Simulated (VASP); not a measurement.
# SrAs2Ru2 (I4/mmm) in VASP: single point with PBEsol

Aim: the single point of SrAs2Ru2 with PBEsol.

Everything below comes from runs of VASP 6.6.1. Logs are shortened: lines on timing, memory, paths and dates and some standing lists are left out, and cuts for length are marked.

### 1 The cell of the first run

Symmetry: I4/mmm, No. 139, tetragonal system. Conventional cell: a = 4.158 Å, b = 4.158 Å, c = 11.032 Å, α = 90.00°, β = 90.00°, γ = 90.00°. Sr (site symmetry 4/mmm) has 10 As at 3.32 to 3.98 Å and 8 Ru at 3.45 Å and 4 Sr at 4.16 Å within 4.4 Å. As (site symmetry 4mm) has 4 Ru at 2.41 Å and 1 As at 3.07 Å and 4 Sr at 3.32 Å within 3.4 Å. Ru (site symmetry -4m2) has 4 As at 2.41 Å and 4 Ru at 2.94 Å within 3.2 Å.

### 2 Single point, PBEsol

Input file INCAR:

```
  PREC = Accurate
  ENCUT = 520
  EDIFF = 1E-7
  ISMEAR = -1
  SIGMA = 0.15
  LREAL = False
  LASPH = True
  NELM = 100
  ALGO = Fast
  ISIF = 2
  LWAVE = False
  LCHARG = False
  GGA = PS
  NBANDS = 32
```

Input file KPOINTS:

```
regular mesh
0
Gamma
  12 12 12
```

Input file POSCAR:

```
SrAs2Ru2
1.0
   -2.0789356402      2.0789356402      5.5160670812
    2.0789356402     -2.0789356402      5.5160670812
    2.0789356402      2.0789356402     -5.5160670812
Sr As Ru
1 2 2
Direct
    0.0000000000      0.0000000000      0.0000000000
    0.6392254194      0.6392254194      0.0000000000
    0.3607745806      0.3607745806      0.0000000000
    0.2500000000      0.7500000000      0.5000000000
    0.7500000000      0.2500000000      0.5000000000
```

Potentials or basis: VASP PAW PBE potentials, release 64 (Sr_sv, As, Ru_pv).

Launch:

```console
cat potpaw_PBE.64/Sr_sv/POTCAR potpaw_PBE.64/As/POTCAR potpaw_PBE.64/Ru_pv/POTCAR > POTCAR
mpirun -np 1 vasp_std > vasp.out
```

OUTCAR:

```text
PREC = Accurate
   ENCUT = 520
   EDIFF = 1E-7
   ISMEAR = -1
   LREAL = False
   LASPH = True
   NELM = 100
   ISIF = 2
   GGA = PS

 ion  position               nearest neighbor table
   1  0.000  0.000  0.000-   2 3.32   2 3.32   2 3.32   3 3.32   2 3.32   3 3.32   3 3.32   3 3.32
                             4 3.45   4 3.45   5 3.45   5 3.45   5 3.45   4 3.45   4 3.45   5 3.45
   2  0.639  0.639  0.000-   4 2.41   5 2.41   4 2.41   5 2.41   1 3.32   1 3.32   1 3.32   1 3.32
                             1 3.98
   3  0.361  0.361  0.000-   4 2.41   5 2.41   4 2.41   5 2.41   1 3.32   1 3.32   1 3.32   1 3.32
                             1 3.98
   4  0.250  0.750  0.500-   2 2.41   3 2.41   3 2.41   2 2.41   5 2.94   5 2.94   5 2.94   5 2.94
                             1 3.45   1 3.45   1 3.45   1 3.45
   5  0.750  0.250  0.500-   2 2.41   3 2.41   3 2.41   2 2.41   4 2.94   4 2.94   4 2.94   4 2.94
                             1 3.45   1 3.45   1 3.45   1 3.45

  LATTYP: Found a body centered tetragonal cell.
 ALAT       =     4.1578712804
 C/A-ratio  =     2.6533130582

  Lattice vectors:

 A1 = (  -2.0789356402,   2.0789356402,   5.5160670812)
 A2 = (   2.0789356402,  -2.0789356402,   5.5160670812)
 A3 = (   2.0789356402,   2.0789356402,  -5.5160670812)

Analysis of symmetry for initial positions (statically):
=====================================================================
 Subroutine PRICEL returns:
 Original cell was already a primitive cell.

 Routine SETGRP: Setting up the symmetry group for a
 body centered tetragonal supercell.

 Subroutine GETGRP returns: Found 16 space group operations
 (whereof 16 operations were pure point group operations)
 out of a pool of 16 trial point group operations.

The static configuration has the point symmetry D_4h.

Analysis of symmetry for dynamics (positions and initial velocities):
=====================================================================
 Subroutine PRICEL returns:
 Original cell was already a primitive cell.

 Routine SETGRP: Setting up the symmetry group for a
 body centered tetragonal supercell.

 Subroutine GETGRP returns: Found 16 space group operations
 (whereof 16 operations were pure point group operations)
 out of a pool of 16 trial point group operations.

The dynamic configuration has the point symmetry D_4h.

 Subroutine INISYM returns: Found 16 space group operations
 (whereof 16 operations are pure point group operations),
 and found     1 'primitive' translations

----------------------------------------------------------------------------------------

                                     Primitive cell

  volume of cell :      95.3612

  direct lattice vectors                    reciprocal lattice vectors
    -2.078935640  2.078935640  5.516067081     0.000000000  0.240507686  0.090644293
     2.078935640 -2.078935640  5.516067081     0.240507686  0.000000000  0.090644293
     2.078935640  2.078935640 -5.516067081     0.240507686  0.240507686  0.000000000

  length of vectors
     6.250675390  6.250675390  6.250675390     0.257022051  0.257022051  0.340129231

  position of ions in fractional coordinates (direct lattice)
     0.000000000  0.000000000  0.000000000
     0.639225419  0.639225419  0.000000000
     0.360774581  0.360774581  0.000000000
     0.250000000  0.750000000  0.500000000
     0.750000000  0.250000000  0.500000000

  ion indices of the primitive-cell ions
   primitive index   ion index
                 1           1
                 2           2
                 3           3
                 4           4
                 5           5

----------------------------------------------------------------------------------------

 KPOINTS: regular mesh

Automatic generation of k-mesh.
 Grid dimensions read from file:
 generate k-points for:   12   12   12

 Generating k-lattice:

  Cartesian coordinates                     Fractional coordinates (reciprocal lattice)
     0.000000000  0.020042307  0.007553691     0.083333333  0.000000000 -0.000000000
     0.020042307  0.000000000  0.007553691     0.000000000  0.083333333 -0.000000000
     0.020042307  0.020042307  0.000000000     0.000000000  0.000000000  0.083333333

  Length of vectors
     0.021418504  0.021418504  0.028344103

  Shift w.r.t. Gamma in fractional coordinates (k-lattice)
     0.000000000  0.000000000  0.000000000

 Subroutine IBZKPT returns following result:
 ===========================================

 Found    163 irreducible k-points:

 Following reciprocal coordinates:
            Coordinates               Weight
  0.000000  0.000000  0.000000      1.000000
  0.083333  0.000000 -0.000000      8.000000
  0.166667 -0.000000  0.000000      8.000000
  0.250000  0.000000 -0.000000      8.000000
  0.333333  0.000000 -0.000000      8.000000
  0.416667  0.000000 -0.000000      8.000000
[... 16 lines left out ...]
  0.500000  0.166667  0.000000     16.000000
 -0.416667  0.166667  0.000000     16.000000
 [... further k-points ...]
   k-points           NKPTS =    163   k-points in BZ     NKDIM =    163   number of bands    NBANDS=     32
   number of dos      NEDOS =    301   number of ions     NIONS =      5
   total plane-waves  NPLWV = 110592
   dimension x,y,z NGX =    48 NGY =   48 NGZ =   48
   dimension x,y,z NGXF=    96 NGYF=   96 NGZF=   96
   ions per type =               1   2   2
   NGX,Y,Z   is equivalent  to a cutoff of  12.77, 12.77, 12.77 a.u.
   NGXF,Y,Z  is equivalent  to a cutoff of  25.53, 25.53, 25.53 a.u.
 SYSTEM =  unknown system
   PREC   = accura    normal or accurate (medium, high low for compatibility)
   ISTART =      0    job   : 0-new  1-cont  2-samecut
   ICHARG =      2    charge: 1-file 2-atom 10-const
   ISPIN  =      1    spin polarized calculation?
   LNONCOLLINEAR =      F non collinear calculations
   LSORBIT =      F    spin-orbit coupling
   LASPH  =      T    aspherical Exc in radial PAW
   ENCUT  =  520.0 eV  38.22 Ry    6.18 a.u.  11.62 11.62 11.62*2*pi/ulx,y,z
   NELM   =    100;   NELMIN=  2; NELMDL= -5     # of ELM steps
   EDIFF  = 0.1E-06   stopping-criterion for ELM
   LREAL  =      F    real-space projection
   EDIFFG = 0.1E-05   stopping-criterion for IOM
   NSW    =      0    number of steps for IOM
   IBRION =     -1    ionic relax: 0-MD 1-quasi-New 2-CG
   NFREE  =      0    steps in history (QN), initial steepest desc. (CG)
   ISIF   =      2    stress and relaxation
   ISYM   =      2    0-nonsym 1-usesym 2-fastsym
   POTIM  = 0.5000    time-step for ionic-motion
   TEBEG  =    0.0;   TEEND  =   0.0 temperature during run
   PSTRESS=    0.0 pullay stress
   NELECT =      48.0000    total number of electrons
   NUPDOWN=      -1.0000    fix difference up-down
   EMIN   =  10.00;   EMAX   =-10.00  energy-range for DOS
   EFERMI =   0.00;   METHOD = LEGACY
   ISMEAR =    -1;   SIGMA  =   0.15  broadening in eV -4-tet -1-fermi 0-gaus
   EFERMI_NEDOS =   21; number of points for ismear=-14 and -15
   IALGO  =     68    algorithm
   IMIX   =      4    mixing-type and parameters
     AMIX     =   0.40;   BMIX     =  1.00
     AMIX_MAG =   1.60;   BMIX_MAG =  1.00
  volume/ion in A,a.u.               =      19.07       128.71
  Fermi-wavevector in a.u.,A,eV,Ry     =   1.302261  2.460916 23.073899  1.695884
  Thomas-Fermi vector in A             =   2.433341
   LORBIT       =      0    0 simple, 1 ext, 2 COOP (PROOUT), +10 PAW based schemes
   GGA     = PS    functional components
   LHFCALC =     F    Hartree Fock is set to
   AEXX    =    0.0000 exact exchange contribution
   IVDW    =     0    specifies the selected vdW correction
   LEPSILON=     F    determine dielectric tensor
   LRPA    =     F    only Hartree local field effects (RPA)
 non-spin polarized calculation
 RMM-DIIS sequential band-by-band and
  energy-cutoff  :      520.00
  volume of cell :       95.36
 maximum number of plane-waves:      2585
   NGX = 23   NGY = 23   NGZ = 23

 number of electron      48.0000005 magnetization

 Free energy of the ion-electron system (eV)
  ---------------------------------------------------
  ext. energy  EPLUGINS =         0.00000000
  ---------------------------------------------------
  free energy    TOTEN  =       -35.78852617 eV

  energy without entropy =      -35.64062577  energy(sigma->0) =      -35.71457597

 E-fermi :   7.2349     XC(G=0): -11.2950

 val. band max:        7.2217914162   @ k =  -0.4167   0.4167   0.1667
 cond. band min:       7.2376885257   @ k =  -0.4167  -0.4167   0.4167
 fundamental gap:      0.0158971095
 Fermi energy:         7.2348752512

 k-point     1 :       0.0000    0.0000    0.0000
  band No.  band energies     occupation
      1     -35.3430      2.00000
      2     -35.3430      2.00000
      3     -35.1232      2.00000
      4     -35.1232      2.00000
      5     -35.0648      2.00000
      6     -35.0062      2.00000
[... 24 lines left out ...]
     31      12.0061      0.00000
     32      12.1948      0.00000

 k-point     2 :       0.0833    0.0000   -0.0000
  band No.  band energies     occupation
      1     -35.3398      2.00000
      2     -35.3393      2.00000
      3     -35.1276      2.00000
      4     -35.1270      2.00000
      5     -35.0638      2.00000
      6     -35.0072      2.00000
[... 24 lines left out ...]
     31      12.0432      0.00000
     32      12.3613      0.00000

 k-point     3 :       0.1667   -0.0000    0.0000
  band No.  band energies     occupation
      1     -35.3305      2.00000
      2     -35.3284      2.00000
      3     -35.1402      2.00000
      4     -35.1381      2.00000
      5     -35.0608      2.00000
      6     -35.0100      2.00000
[... 24 lines left out ...]
     31      12.1180      0.00000
     32      12.5429      0.00000

 k-point     4 :       0.2500    0.0000   -0.0000
  band No.  band energies     occupation
      1     -35.3152      2.00000
      2     -35.3111      2.00000
      3     -35.1599      2.00000
      4     -35.1557      2.00000
      5     -35.0561      2.00000
      6     -35.0146      2.00000
[... 654 lines left out ...]
     31      11.8702      0.00000
     32      12.3858      0.00000

 k-point    23 :       0.5000    0.1667    0.0000
  band No.  band energies     occupation
      1     -35.3091      2.00000
      2     -35.3091      2.00000
      3     -35.1678      2.00000
      4     -35.1677      2.00000
      5     -35.0351      2.00000
      6     -35.0350      2.00000
[... 24 lines left out ...]
     31      11.9688      0.00000
     32      12.2567      0.00000

 k-point    24 :      -0.4167    0.1667    0.0000
  band No.  band energies     occupation
      1     -35.3308      2.00000
      2     -35.2821      2.00000
      3     -35.1947      2.00000
      4     -35.1451      2.00000
      5     -35.0416      2.00000
      6     -35.0285      2.00000
[... 24 lines left out ...]
     31      12.0608      0.00000
     32      12.3075      0.00000

 [... further k-points ...]
[... 5 lines left out ...]
  --------------------------------------------------------------------------------------
  -------------------------------------------------------------------------------------
  Total        0.2418121      0.2418121      0.1633048      0.0000000     -0.0000000      0.0000000
  in kB        4.0627216      4.0627216      2.7437088      0.0000000     -0.0000000      0.0000000
  external PRESSURE =       3.6230507 kB  Pullay stress =       0.0000000 kB

 VOLUME and BASIS-vectors are now :
 -----------------------------------------------------------------------------
  energy-cutoff  :      520.00
  volume of cell :       95.36
      direct lattice vectors                 reciprocal lattice vectors
    -2.078935640  2.078935640  5.516067081     0.000000000  0.240507686  0.090644293
     2.078935640 -2.078935640  5.516067081     0.240507686  0.000000000  0.090644293
     2.078935640  2.078935640 -5.516067081     0.240507686  0.240507686  0.000000000

 POSITION                                       TOTAL-FORCE (eV/Angst)
 -----------------------------------------------------------------------------------
      0.00000      0.00000      0.00000         0.000000      0.000000     -0.000000
      0.00000      0.00000      7.05202        -0.000000     -0.000000     -0.035620
      0.00000      0.00000      3.98011         0.000000      0.000000      0.035620
      2.07894      0.00000      2.75803         0.000000      0.000000      0.000000
      0.00000      2.07894      2.75803         0.000000      0.000000     -0.000000
 -----------------------------------------------------------------------------------
    total drift:                                0.000000     -0.000000      0.000000

  FREE ENERGIE OF THE ION-ELECTRON SYSTEM (eV)
  ---------------------------------------------------
  free  energy   TOTEN  =       -35.7885261694 eV

  energy  without entropy=      -35.6406257661  energy(sigma->0) =      -35.71457597
```

Wall time 15 min (1 thread of AMD EPYC 9R45 (Zen 5), shared host); peak memory 0.65 GiB.

Results:

```yaml
Free_energy: -35.7885 eV
Pressure: 0.4 GPa
Largest_force: 0.036 eV/Å
Band_gap_on_the_k_mesh: zero (bands 24 and 25 overlap by 1.62 eV)
```

Forces in eV/Å, atoms in the order of the input:
```
Sr   0.000  0.000  0.000
As   0.000  0.000 -0.036
As   0.000  0.000  0.036
Ru   0.000  0.000  0.000
Ru   0.000  0.000  0.000
```

Stress tensor (GPa, compression positive):
```
0.41 0.00 0.00
0.00 0.41 0.00
0.00 0.00 0.27
```

Caveat: the PAW data sets were made with another functional, which shifts forces and pressure a little.
